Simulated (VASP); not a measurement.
# TlI: NMR shieldings

Aim: NMR shielding tensors and field gradients of TlI. The cell is of the CsCl type, one of the forms listed for this formula. The start is a cell from a database of measured crystal structures.

Main program and level: VASP 6.6.1; LDA; plane waves and PAW (Tl_d, I), in the first sound run; inputs show where later runs differ.

The database entry behind the starting cell differs from later determinations by our own check (0.1 to 0.3 % short, probably kX units), so it need not match the best structure at ambient conditions.

## 1. The starting structure

It takes space group Pm-3m (No. 221, cubic). The conventional cell has a = 4.198 Å, b = 4.198 Å, c = 4.198 Å, α = 90.00°, β = 90.00°, γ = 90.00°. Nearest to Tl lie 8 I at 3.64 Å. Nearest to I lie 8 Tl at 3.64 Å. Farther neighbours and most contacts between anions are not listed.

## 2. Ground state

A ground-state run shows first whether the cell has a gap, which the response steps need; its size sets how fine their mesh has to be.

Contents of INCAR:

```
SYSTEM = TlI
PREC = Accurate
ENCUT = 400
EDIFF = 1E-07
NELM = 100
ISMEAR = 0
SIGMA = 0.01
LREAL = .FALSE.
ALGO = Normal
GGA = CA
NBANDS = 16
LORBIT = 11
LWAVE = .FALSE.
LCHARG = .FALSE.
KPAR = 2
```

Contents of POSCAR:

```
TlI
1.0
    4.1980000000      0.0000000000      0.0000000000
    0.0000000000      4.1980000000      0.0000000000
    0.0000000000      0.0000000000      4.1980000000
Tl I
1 1
Direct
    0.0000000000      0.0000000000      0.0000000000
    0.5000000000      0.5000000000      0.5000000000
```

Contents of KPOINTS:

```
Automatic mesh
0
Gamma
5 5 5
0 0 0
```

PAW data sets: Tl_d and I (PBE family, release 64).

Command:

```bash
$ mpirun -np 2 vasp_std
```

The runs that follow: shielding tensors. Settings of the main run: PAW datasets (Tl_d, I), PAW release LDA 64, 8×8×8 k-mesh, ENCUT 340 eV, ISMEAR 0, SIGMA 0.01 eV.

What does the calculation give for the Tl, isotropic shielding; and I, isotropic shielding?

At LDA the isotropic shieldings are Tl 8583.2 ppm; I 2560.8 ppm. In the first run all tensors are isotropic to 0.5 ppm, as the cubic site symmetry asks. In the undistorted cell the field gradients vanish by symmetry; what its table shows is numerical noise.

* Tl, isotropic shielding: 8583.2 ppm
* I, isotropic shielding: 2560.8 ppm

Shifts were not obtained, since a shift is the shielding of a reference compound, computed alike, less these values. The G = 0 term is the part set by the sample's shape, taken here for a sphere. Spin-orbit effects on the shifts of and near heavy atoms are left out. No finer mesh was run. The cell is of the CsCl type, one of the forms listed for this formula.

Measured cost of the runs behind these results (VASP, LDA, TlI, 2 atoms), all on 2 MPI ranks of Intel Xeon Platinum 8488C (Sapphire Rapids), shared host:

| run | k-mesh | cutoff | wall time |
| --- | --- | --- | --- |
| SCF | 5×5×5 | 400 eV | 7.4 s |
| NMR shieldings and field gradients | 8×8×8 | 340 eV | 3.5 min |

[Lines on the potential files, build, host, timing and source positions are cut from VASP's logs without a mark.]

[Logs are printed without paths, hosts, clocks, repeated set-up lines and the standing remarks that a program may print on its own settings, such as how far it seeks lower states.]

[Hosts, paths, dates, database ids (printed as entryN), source tags and the programs' standing remarks are cut or masked in the printed files.]
